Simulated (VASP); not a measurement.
# TaAl3 (I4/mmm) in VASP: notebook

Runs on TaAl3. Level: PBEsol. Tasks: single point.

Everything below comes from runs of VASP 6.6.1. Logs are shortened: lines on timing, memory, paths and dates and some standing lists are left out, and cuts for length are marked.

## Step 1: The cell of the first run

Symmetry: I4/mmm, No. 139, tetragonal system. Conventional cell: a = 3.761 Å, b = 3.761 Å, c = 7.403 Å, α = 90.00°, β = 90.00°, γ = 90.00°. Ta (site symmetry 4/mmm) has 12 Al at 2.64 to 2.66 Å within 3.5 Å. Within 3.5 Å of Al (site symmetry 4/mmm) lie 8 Al at 2.64 Å and 4 Ta at 2.66 Å. Al (site symmetry -4m2) has 4 Ta at 2.64 Å and 8 Al at 2.64 to 2.66 Å within 3.5 Å.

## Step 2: Single point, PBEsol (13.09 Å³/atom)

INCAR

```
SYSTEM = TaAl3
PREC     = Accurate       ! precision mode
ENCUT    = 520            ! plane-wave cutoff, eV
EDIFF    = 1E-6           ! SCF threshold, eV
ISMEAR   = 0              ! smearing method
SIGMA    = 0.15           ! smearing width, eV
LREAL    = .False.        ! projectors in reciprocal space
LASPH    = .True.         ! aspherical terms in the spheres
NELM     = 80             ! most SCF steps
ALGO     = Fast           ! electronic algorithm
ISIF     = 2              ! what is computed and relaxed
LWAVE    = .False.        ! write WAVECAR
LCHARG   = .True.         ! write CHGCAR
GGA      = PS             ! functional
LELF     = .True.         ! ELF
LVHAR    = .True.       
NBANDS   = 18             ! bands
```

KPOINTS

```
Automatic mesh
0
Gamma
  16 16 16
  0 0 0
```

POSCAR

```
TaAl3
1.0
   -1.8805569452      1.8805569452      3.7016882909
    1.8805569452     -1.8805569452      3.7016882909
    1.8805569452      1.8805569452     -3.7016882909
Ta Al
1 3
Direct
    0.5000000000      0.5000000000      0.0000000000
    0.0000000000      0.0000000000      0.0000000000
    0.7500000000      0.2500000000      0.5000000000
    0.2500000000      0.7500000000      0.5000000000
```

Potentials or basis: VASP PAW PBE potentials, release 64 (Ta_pv, Al).

Command:

```console
$ cat potpaw_PBE.64/Ta_pv/POTCAR potpaw_PBE.64/Al/POTCAR > POTCAR
$ mpirun -np 1 vasp_std > vasp.out
```

OUTCAR:

```text
SYSTEM = TaAl3
   PREC = Accurate
   ENCUT = 520
   EDIFF = 1E-6
   ISMEAR = 0
   LREAL = .False.
   LASPH = .True.
   NELM = 80
   ISIF = 2
   GGA = PS

 ion  position               nearest neighbor table
   1  0.500  0.500  0.000-   4 2.64   3 2.64   3 2.64   4 2.64   3 2.64   4 2.64   4 2.64   3 2.64
                             2 2.66   2 2.66   2 2.66   2 2.66
   2  0.000  0.000  0.000-   3 2.64   4 2.64   3 2.64   4 2.64   3 2.64   4 2.64   3 2.64   4 2.64
                             1 2.66   1 2.66   1 2.66   1 2.66
   3  0.750  0.250  0.500-   1 2.64   2 2.64   1 2.64   2 2.64   1 2.64   2 2.64   1 2.64   2 2.64
                             4 2.66   4 2.66   4 2.66   4 2.66
   4  0.250  0.750  0.500-   2 2.64   1 2.64   1 2.64   2 2.64   1 2.64   2 2.64   2 2.64   1 2.64
                             3 2.66   3 2.66   3 2.66   3 2.66

  LATTYP: Found a body centered tetragonal cell.
 ALAT       =     3.7611138904
 C/A-ratio  =     1.9684000000

  Lattice vectors:

 A1 = (  -1.8805569452,   1.8805569452,   3.7016882909)
 A2 = (   1.8805569452,  -1.8805569452,   3.7016882909)
 A3 = (   1.8805569452,   1.8805569452,  -3.7016882909)

Analysis of symmetry for initial positions (statically):
=====================================================================
 Subroutine PRICEL returns:
 Original cell was already a primitive cell.

 Routine SETGRP: Setting up the symmetry group for a
 body centered tetragonal supercell.

 Subroutine GETGRP returns: Found 16 space group operations
 (whereof 16 operations were pure point group operations)
 out of a pool of 16 trial point group operations.

The static configuration has the point symmetry D_4h.

Analysis of symmetry for dynamics (positions and initial velocities):
=====================================================================
 Subroutine PRICEL returns:
 Original cell was already a primitive cell.

 Routine SETGRP: Setting up the symmetry group for a
 body centered tetragonal supercell.

 Subroutine GETGRP returns: Found 16 space group operations
 (whereof 16 operations were pure point group operations)
 out of a pool of 16 trial point group operations.

The dynamic configuration has the point symmetry D_4h.

 Subroutine INISYM returns: Found 16 space group operations
 (whereof 16 operations are pure point group operations),
 and found     1 'primitive' translations

----------------------------------------------------------------------------------------

                                     Primitive cell

  volume of cell :      52.3640

  direct lattice vectors                    reciprocal lattice vectors
    -1.880556945  1.880556945  3.701688291     0.000000000  0.265878681  0.135073502
     1.880556945 -1.880556945  3.701688291     0.265878681  0.000000000  0.135073502
     1.880556945  1.880556945 -3.701688291     0.265878681  0.265878681  0.000000000

  length of vectors
     4.558013279  4.558013279  4.558013279     0.298221937  0.298221937  0.376009237

  position of ions in fractional coordinates (direct lattice)
     0.500000000  0.500000000  0.000000000
     0.000000000  0.000000000  0.000000000
     0.750000000  0.250000000  0.500000000
     0.250000000  0.750000000  0.500000000

  ion indices of the primitive-cell ions
   primitive index   ion index
                 1           1
                 2           2
                 3           3
                 4           4

----------------------------------------------------------------------------------------

 KPOINTS: Automatic mesh

Automatic generation of k-mesh.
 Grid dimensions read from file:
 generate k-points for:   16   16   16

 Generating k-lattice:

  Cartesian coordinates                     Fractional coordinates (reciprocal lattice)
     0.000000000  0.016617418  0.008442094     0.062500000  0.000000000 -0.000000000
     0.016617418  0.000000000  0.008442094     0.000000000  0.062500000 -0.000000000
     0.016617418  0.016617418  0.000000000     0.000000000  0.000000000  0.062500000

  Length of vectors
     0.018638871  0.018638871  0.023500577

  Shift w.r.t. Gamma in fractional coordinates (k-lattice)
     0.000000000  0.000000000  0.000000000

 Subroutine IBZKPT returns following result:
 ===========================================

 Found    349 irreducible k-points:

 Following reciprocal coordinates:
            Coordinates               Weight
  0.000000  0.000000  0.000000      1.000000
  0.062500  0.000000 -0.000000      8.000000
  0.125000  0.000000 -0.000000      8.000000
  0.187500  0.000000 -0.000000      8.000000
  0.250000  0.000000 -0.000000      8.000000
  0.312500  0.000000 -0.000000      8.000000
[... 16 lines left out ...]
 -0.125000  0.062500  0.000000     16.000000
 -0.062500  0.062500  0.000000      4.000000
 [... further k-points ...]
   k-points           NKPTS =    349   k-points in BZ     NKDIM =    349   number of bands    NBANDS=     18
   number of dos      NEDOS =    301   number of ions     NIONS =      4
   total plane-waves  NPLWV =  46656
   dimension x,y,z NGX =    36 NGY =   36 NGZ =   36
   dimension x,y,z NGXF=    72 NGYF=   72 NGZF=   72
   ions per type =               1   3
   NGX,Y,Z   is equivalent  to a cutoff of  13.13, 13.13, 13.13 a.u.
   NGXF,Y,Z  is equivalent  to a cutoff of  26.26, 26.26, 26.26 a.u.
 SYSTEM =  TaAl3
   PREC   = accura    normal or accurate (medium, high low for compatibility)
   ISTART =      0    job   : 0-new  1-cont  2-samecut
   ICHARG =      2    charge: 1-file 2-atom 10-const
   ISPIN  =      1    spin polarized calculation?
   LNONCOLLINEAR =      F non collinear calculations
   LSORBIT =      F    spin-orbit coupling
   LASPH  =      T    aspherical Exc in radial PAW
   ENCUT  =  520.0 eV  38.22 Ry    6.18 a.u.   8.47  8.47  8.47*2*pi/ulx,y,z
   NELM   =     80;   NELMIN=  2; NELMDL= -5     # of ELM steps
   EDIFF  = 0.1E-05   stopping-criterion for ELM
   LREAL  =      F    real-space projection
   EDIFFG = 0.1E-04   stopping-criterion for IOM
   NSW    =      0    number of steps for IOM
   IBRION =     -1    ionic relax: 0-MD 1-quasi-New 2-CG
   NFREE  =      0    steps in history (QN), initial steepest desc. (CG)
   ISIF   =      2    stress and relaxation
   ISYM   =      2    0-nonsym 1-usesym 2-fastsym
   POTIM  = 0.5000    time-step for ionic-motion
   TEBEG  =    0.0;   TEEND  =   0.0 temperature during run
   PSTRESS=    0.0 pullay stress
   NELECT =      20.0000    total number of electrons
   NUPDOWN=      -1.0000    fix difference up-down
   EMIN   =  10.00;   EMAX   =-10.00  energy-range for DOS
   EFERMI =   0.00;   METHOD = LEGACY
   ISMEAR =     0;   SIGMA  =   0.15  broadening in eV -4-tet -1-fermi 0-gaus
   EFERMI_NEDOS =   21; number of points for ismear=-14 and -15
   IALGO  =     68    algorithm
   IMIX   =      4    mixing-type and parameters
     AMIX     =   0.40;   BMIX     =  1.00
     AMIX_MAG =   1.60;   BMIX_MAG =  1.00
  volume/ion in A,a.u.               =      13.09        88.34
  Fermi-wavevector in a.u.,A,eV,Ry     =   1.187792  2.244602 19.195792  1.410851
  Thomas-Fermi vector in A             =   2.323936
   LORBIT       =      0    0 simple, 1 ext, 2 COOP (PROOUT), +10 PAW based schemes
   GGA     = PS    functional components
   LHFCALC =     F    Hartree Fock is set to
   AEXX    =    0.0000 exact exchange contribution
   IVDW    =     0    specifies the selected vdW correction
   LEPSILON=     F    determine dielectric tensor
   LRPA    =     F    only Hartree local field effects (RPA)
 non-spin polarized calculation
 RMM-DIIS sequential band-by-band and
 Gauss-broadening in eV      SIGMA  =   0.15
  energy-cutoff  :      520.00
  volume of cell :       52.36
 maximum number of plane-waves:      1432
 NGX is ok and might be reduce to    36
   NGX = 17   NGY = 17   NGZ = 17

 number of electron      20.0000001 magnetization

 Free energy of the ion-electron system (eV)
  ---------------------------------------------------
  ext. energy  EPLUGINS =         0.00000000
  ---------------------------------------------------
  free energy    TOTEN  =       -24.69596576 eV

  energy without entropy =      -24.68962037  energy(sigma->0) =      -24.69279306

 E-fermi :   9.7675     XC(G=0): -12.0030

 val. band max:        9.7624642359   @ k =  -0.4375  -0.4375   0.3750
 cond. band min:       9.7840904837   @ k =   0.5000   0.5000   0.3750
 fundamental gap:      0.0216262478
 Fermi energy:         9.7674595957

 k-point     1 :       0.0000    0.0000    0.0000
  band No.  band energies     occupation
      1     -23.8931      2.00000
      2     -23.8931      2.00000
      3     -23.6670      2.00000
      4      -2.1479      2.00000
      5       6.2047      2.00000
      6       6.3920      2.00000
[... 10 lines left out ...]
     17      16.3844      0.00000
     18      18.7953      0.00000

 k-point     2 :       0.0625    0.0000   -0.0000
  band No.  band energies     occupation
      1     -23.8960      2.00000
      2     -23.8929      2.00000
      3     -23.6672      2.00000
      4      -2.0866      2.00000
      5       6.1796      2.00000
      6       6.2156      2.00000
[... 10 lines left out ...]
     17      16.5557      0.00000
     18      17.9401      0.00000

 k-point     3 :       0.1250    0.0000   -0.0000
  band No.  band energies     occupation
      1     -23.9042      2.00000
      2     -23.8925      2.00000
      3     -23.6676      2.00000
      4      -1.9044      2.00000
      5       5.6443      2.00000
      6       6.0650      2.00000
[... 10 lines left out ...]
     17      17.2558      0.00000
     18      17.6128      0.00000

 k-point     4 :       0.1875    0.0000   -0.0000
  band No.  band energies     occupation
      1     -23.9166      2.00000
      2     -23.8919      2.00000
      3     -23.6682      2.00000
      4      -1.6053      2.00000
      5       4.9829      2.00000
      6       5.8305      2.00000
[... 375 lines left out ...]
      4      -1.6186      2.00000
      5       5.1701      2.00000
      6       5.9667      2.00000
[... 10 lines left out ...]
     17      16.7934      0.00000
     18      17.5743      0.00000

 k-point    23 :      -0.1250    0.0625    0.0000
  band No.  band energies     occupation
      1     -23.9040      2.00000
      2     -23.8953      2.00000
      3     -23.6669      2.00000
      4      -1.8933      2.00000
      5       5.8596      2.00000
      6       6.1431      2.00000
[... 10 lines left out ...]
     17      16.9253      0.00000
     18      17.1839      0.00000

 k-point    24 :      -0.0625    0.0625    0.0000
  band No.  band energies     occupation
      1     -23.8961      2.00000
      2     -23.8954      2.00000
      3     -23.6669      2.00000
      4      -2.0505      2.00000
      5       6.1955      2.00000
      6       6.4496      2.00000
[... 10 lines left out ...]
     17      16.5529      0.00000
     18      17.5418      0.00000

 [... further k-points ...]

------------------------ aborting loop because EDIFF is reached ----------------------------------------

  FORCE on cell =-STRESS in cart. coord.  units (eV):
  Direction    XX          YY          ZZ          XY          YZ          ZX
  --------------------------------------------------------------------------------------
  -------------------------------------------------------------------------------------
  Total        7.9386801      7.9386801     18.9778287      0.0000000      0.0000000     -0.0000000
  in kB      242.8991918    242.8991918    580.6631819      0.0000000      0.0000000     -0.0000000
  external PRESSURE =     355.4871885 kB  Pullay stress =       0.0000000 kB

 VOLUME and BASIS-vectors are now :
 -----------------------------------------------------------------------------
  energy-cutoff  :      520.00
  volume of cell :       52.36
      direct lattice vectors                 reciprocal lattice vectors
    -1.880556945  1.880556945  3.701688291     0.000000000  0.265878681  0.135073502
     1.880556945 -1.880556945  3.701688291     0.265878681  0.000000000  0.135073502
     1.880556945  1.880556945 -3.701688291     0.265878681  0.265878681  0.000000000

 POSITION                                       TOTAL-FORCE (eV/Angst)
 -----------------------------------------------------------------------------------
      0.00000      0.00000      3.70169         0.000000     -0.000000     -0.000000
      0.00000      0.00000      0.00000         0.000000     -0.000000     -0.000000
      0.00000      1.88056      1.85084         0.000000      0.000000     -0.000000
      1.88056      0.00000      1.85084        -0.000000      0.000000      0.000000
 -----------------------------------------------------------------------------------
    total drift:                               -0.000000      0.000000      0.000000

  FREE ENERGIE OF THE ION-ELECTRON SYSTEM (eV)
  ---------------------------------------------------
  free  energy   TOTEN  =       -24.6959657555 eV

  energy  without entropy=      -24.6896203695  energy(sigma->0) =      -24.69279306
```

Run time: 5.5 min. Hardware: 1 thread of AMD EPYC 9R14 (Zen 4), shared host; peak memory 0.42 GiB.

Results:

```
Free energy            : -24.6960 eV
Pressure               : 35.5 GPa
Band gap on the k mesh : zero (bands 10 and 11 overlap by 0.38 eV)
```

Caveat: the stress differs along the axes, from 24 to 58 GPa; the PAW data sets were made with another functional, which shifts forces and pressure a little; spin-orbit coupling is left out, which moves the levels of the heavy elements.

## Step 3: Single point, PBEsol (13.09 Å³/atom)

INCAR

```
SYSTEM = TaAl3
PREC = Accurate ; ENCUT = 520
EDIFF = 1E-6 ; ISMEAR = 0
SIGMA = 0.15 ; LREAL = .FALSE.
LASPH = .TRUE. ; NELM = 60
ALGO = Fast ; ISIF = 2
LWAVE = .FALSE. ; LCHARG = .TRUE.
GGA = PS ; LELF = .TRUE.
LVHAR = .TRUE. ; NBANDS = 18
```

KPOINTS

```
regular mesh
0
G
  16 16 16
  0 0 0
```

POSCAR

```
TaAl3
1.0
   -1.7824353360      1.7824353360      4.1204557663
    1.7824353360     -1.7824353360      4.1204557663
    1.7824353360      1.7824353360     -4.1204557663
Ta Al
1 3
Direct
    0.5000000000      0.5000000000      0.0000000000
    0.0000000000      0.0000000000      0.0000000000
    0.7500000000      0.2500000000      0.5000000000
    0.2500000000      0.7500000000      0.5000000000
```

Potentials or basis: VASP PAW PBE potentials, release 64 (Ta_pv, Al).

Command:

```console
$ cat potpaw_PBE.64/Ta_pv/POTCAR potpaw_PBE.64/Al/POTCAR > POTCAR
$ mpirun -np 1 vasp_std > vasp.out
```

OUTCAR:

```text
SYSTEM = TaAl3
   PREC = Accurate
   ENCUT = 520
   EDIFF = 1E-6
   ISMEAR = 0
   LREAL = .FALSE.
   LASPH = .TRUE.
   NELM = 60
   ISIF = 2
   GGA = PS

 ion  position               nearest neighbor table
   1  0.500  0.500  0.000-   2 2.52   2 2.52   2 2.52   2 2.52   4 2.72   3 2.72   4 2.72   3 2.72
                             4 2.72   4 2.72   3 2.72   3 2.72
   2  0.000  0.000  0.000-   1 2.52   1 2.52   1 2.52   1 2.52   4 2.72   3 2.72   4 2.72   4 2.72
                             3 2.72   3 2.72   4 2.72   3 2.72
   3  0.750  0.250  0.500-   4 2.52   4 2.52   4 2.52   4 2.52   2 2.72   1 2.72   2 2.72   2 2.72
                             1 2.72   1 2.72   2 2.72   1 2.72
   4  0.250  0.750  0.500-   3 2.52   3 2.52   3 2.52   3 2.52   2 2.72   1 2.72   2 2.72   1 2.72
[... 710 lines left out ...]
  Total       13.1751707     13.1751707      7.9593824      0.0000000      0.0000000     -0.0000000
  in kB      403.1196975    403.1196975    243.5326196      0.0000000      0.0000000     -0.0000000
  external PRESSURE =     349.9240049 kB  Pullay stress =       0.0000000 kB

 VOLUME and BASIS-vectors are now :
 -----------------------------------------------------------------------------
  energy-cutoff  :      520.00
  volume of cell :       52.36
      direct lattice vectors                 reciprocal lattice vectors
    -1.782435336  1.782435336  4.120455766     0.000000000  0.280515085  0.121345800
     1.782435336 -1.782435336  4.120455766     0.280515085  0.000000000  0.121345800
     1.782435336  1.782435336 -4.120455766     0.280515085  0.280515085  0.000000000

 POSITION                                       TOTAL-FORCE (eV/Angst)
 -----------------------------------------------------------------------------------
      0.00000      0.00000      4.12046        -0.000000      0.000000      0.000000
      0.00000      0.00000      0.00000        -0.000000      0.000000      0.000000
     -0.00000      1.78244      2.06023        -0.000000     -0.000000     -0.000000
      1.78244     -0.00000      2.06023         0.000000      0.000000      0.000000
 -----------------------------------------------------------------------------------
    total drift:                               -0.000000      0.000000      0.000000

  FREE ENERGIE OF THE ION-ELECTRON SYSTEM (eV)
  ---------------------------------------------------
  free  energy   TOTEN  =       -25.0898311375 eV

  energy  without entropy=      -25.0841581892  energy(sigma->0) =      -25.08699466
```

OSZICAR:

```text
N       E                     dE             d eps       ncg     rms          rms(c)
DAV:   1     0.909364514208E+02    0.90936E+02   -0.95656E+03 12684   0.991E+02
DAV:   2    -0.228778407105E+02   -0.11381E+03   -0.11078E+03 15688   0.246E+02
DAV:   3    -0.256823407899E+02   -0.28045E+01   -0.27666E+01 15764   0.344E+01
DAV:   4    -0.257085314910E+02   -0.26191E-01   -0.26177E-01 15380   0.363E+00
DAV:   5    -0.257089761903E+02   -0.44470E-03   -0.44469E-03 15214   0.477E-01    0.201E+01
RMM:   6    -0.252150031897E+02    0.49397E+00   -0.76708E-01 13871   0.490E+00    0.970E+00
RMM:   7    -0.251014233799E+02    0.11358E+00   -0.18831E-01 14943   0.258E+00    0.238E+00
RMM:   8    -0.250901753976E+02    0.11248E-01   -0.17865E-02 15802   0.884E-01    0.282E-01
RMM:   9    -0.250898013425E+02    0.37406E-03   -0.25272E-03 16292   0.351E-01    0.188E-01
RMM:  10    -0.250898306129E+02   -0.29270E-04   -0.47232E-04 16287   0.144E-01    0.879E-02
RMM:  11    -0.250898303481E+02    0.26489E-06   -0.79353E-05 16801   0.618E-02    0.291E-02
RMM:  12    -0.250898310794E+02   -0.73138E-06   -0.16096E-05 16218   0.275E-02    0.582E-03
RMM:  13    -0.250898311375E+02   -0.58024E-07   -0.31103E-06 12324   0.115E-02
   1 F= -.25089831E+02 E0= -.25086995E+02  d E =-.567295E-02
```

Wall time 5 min (1 thread of AMD EPYC 9R14 (Zen 4), shared host); peak memory 0.42 GiB.

Results:

```
Free energy            : -25.0898 eV
Pressure               : 35.0 GPa
Band gap on the k mesh : zero (bands 10 and 11 overlap by 0.61 eV)
```

Stress tensor (GPa, compression positive):
```
40.31  0.00  0.00
 0.00 40.31  0.00
 0.00  0.00 24.35
```

Levels at points of the mesh, in eV from the Fermi level:
| k point | band 7 | band 8 | band 9 | band 10 | band 11 | band 12 | band 13 | band 14 |
| --- | --- | --- | --- | --- | --- | --- | --- | --- |
| (0.00, 0.00, 0.00) | -3.55 | -2.47 | -2.47 | 0.24 | 1.96 | 1.97 | 1.97 | 2.96 |
| (0.50, 0.00, 0.00) | -3.40 | -2.50 | -1.88 | -0.31 | 2.02 | 2.33 | 2.93 | 3.59 |
| (0.50, 0.50, 0.00) | -4.79 | -3.83 | -2.99 | -2.75 | 1.77 | 2.49 | 2.86 | 3.17 |
| (0.50, 0.50, 0.50) | -1.66 | -1.09 | -1.09 | -0.16 | -0.16 | 0.46 | 2.84 | 5.59 |

Caveat: the stress differs along the axes, from 24 to 40 GPa; the PAW data sets were made with another functional, which shifts forces and pressure a little; spin-orbit coupling is left out, which moves the levels of the heavy elements.

(Continued in part 2 of 2.)

The gap in the log of VASP goes by the Fermi energy; the results here count the filled bands.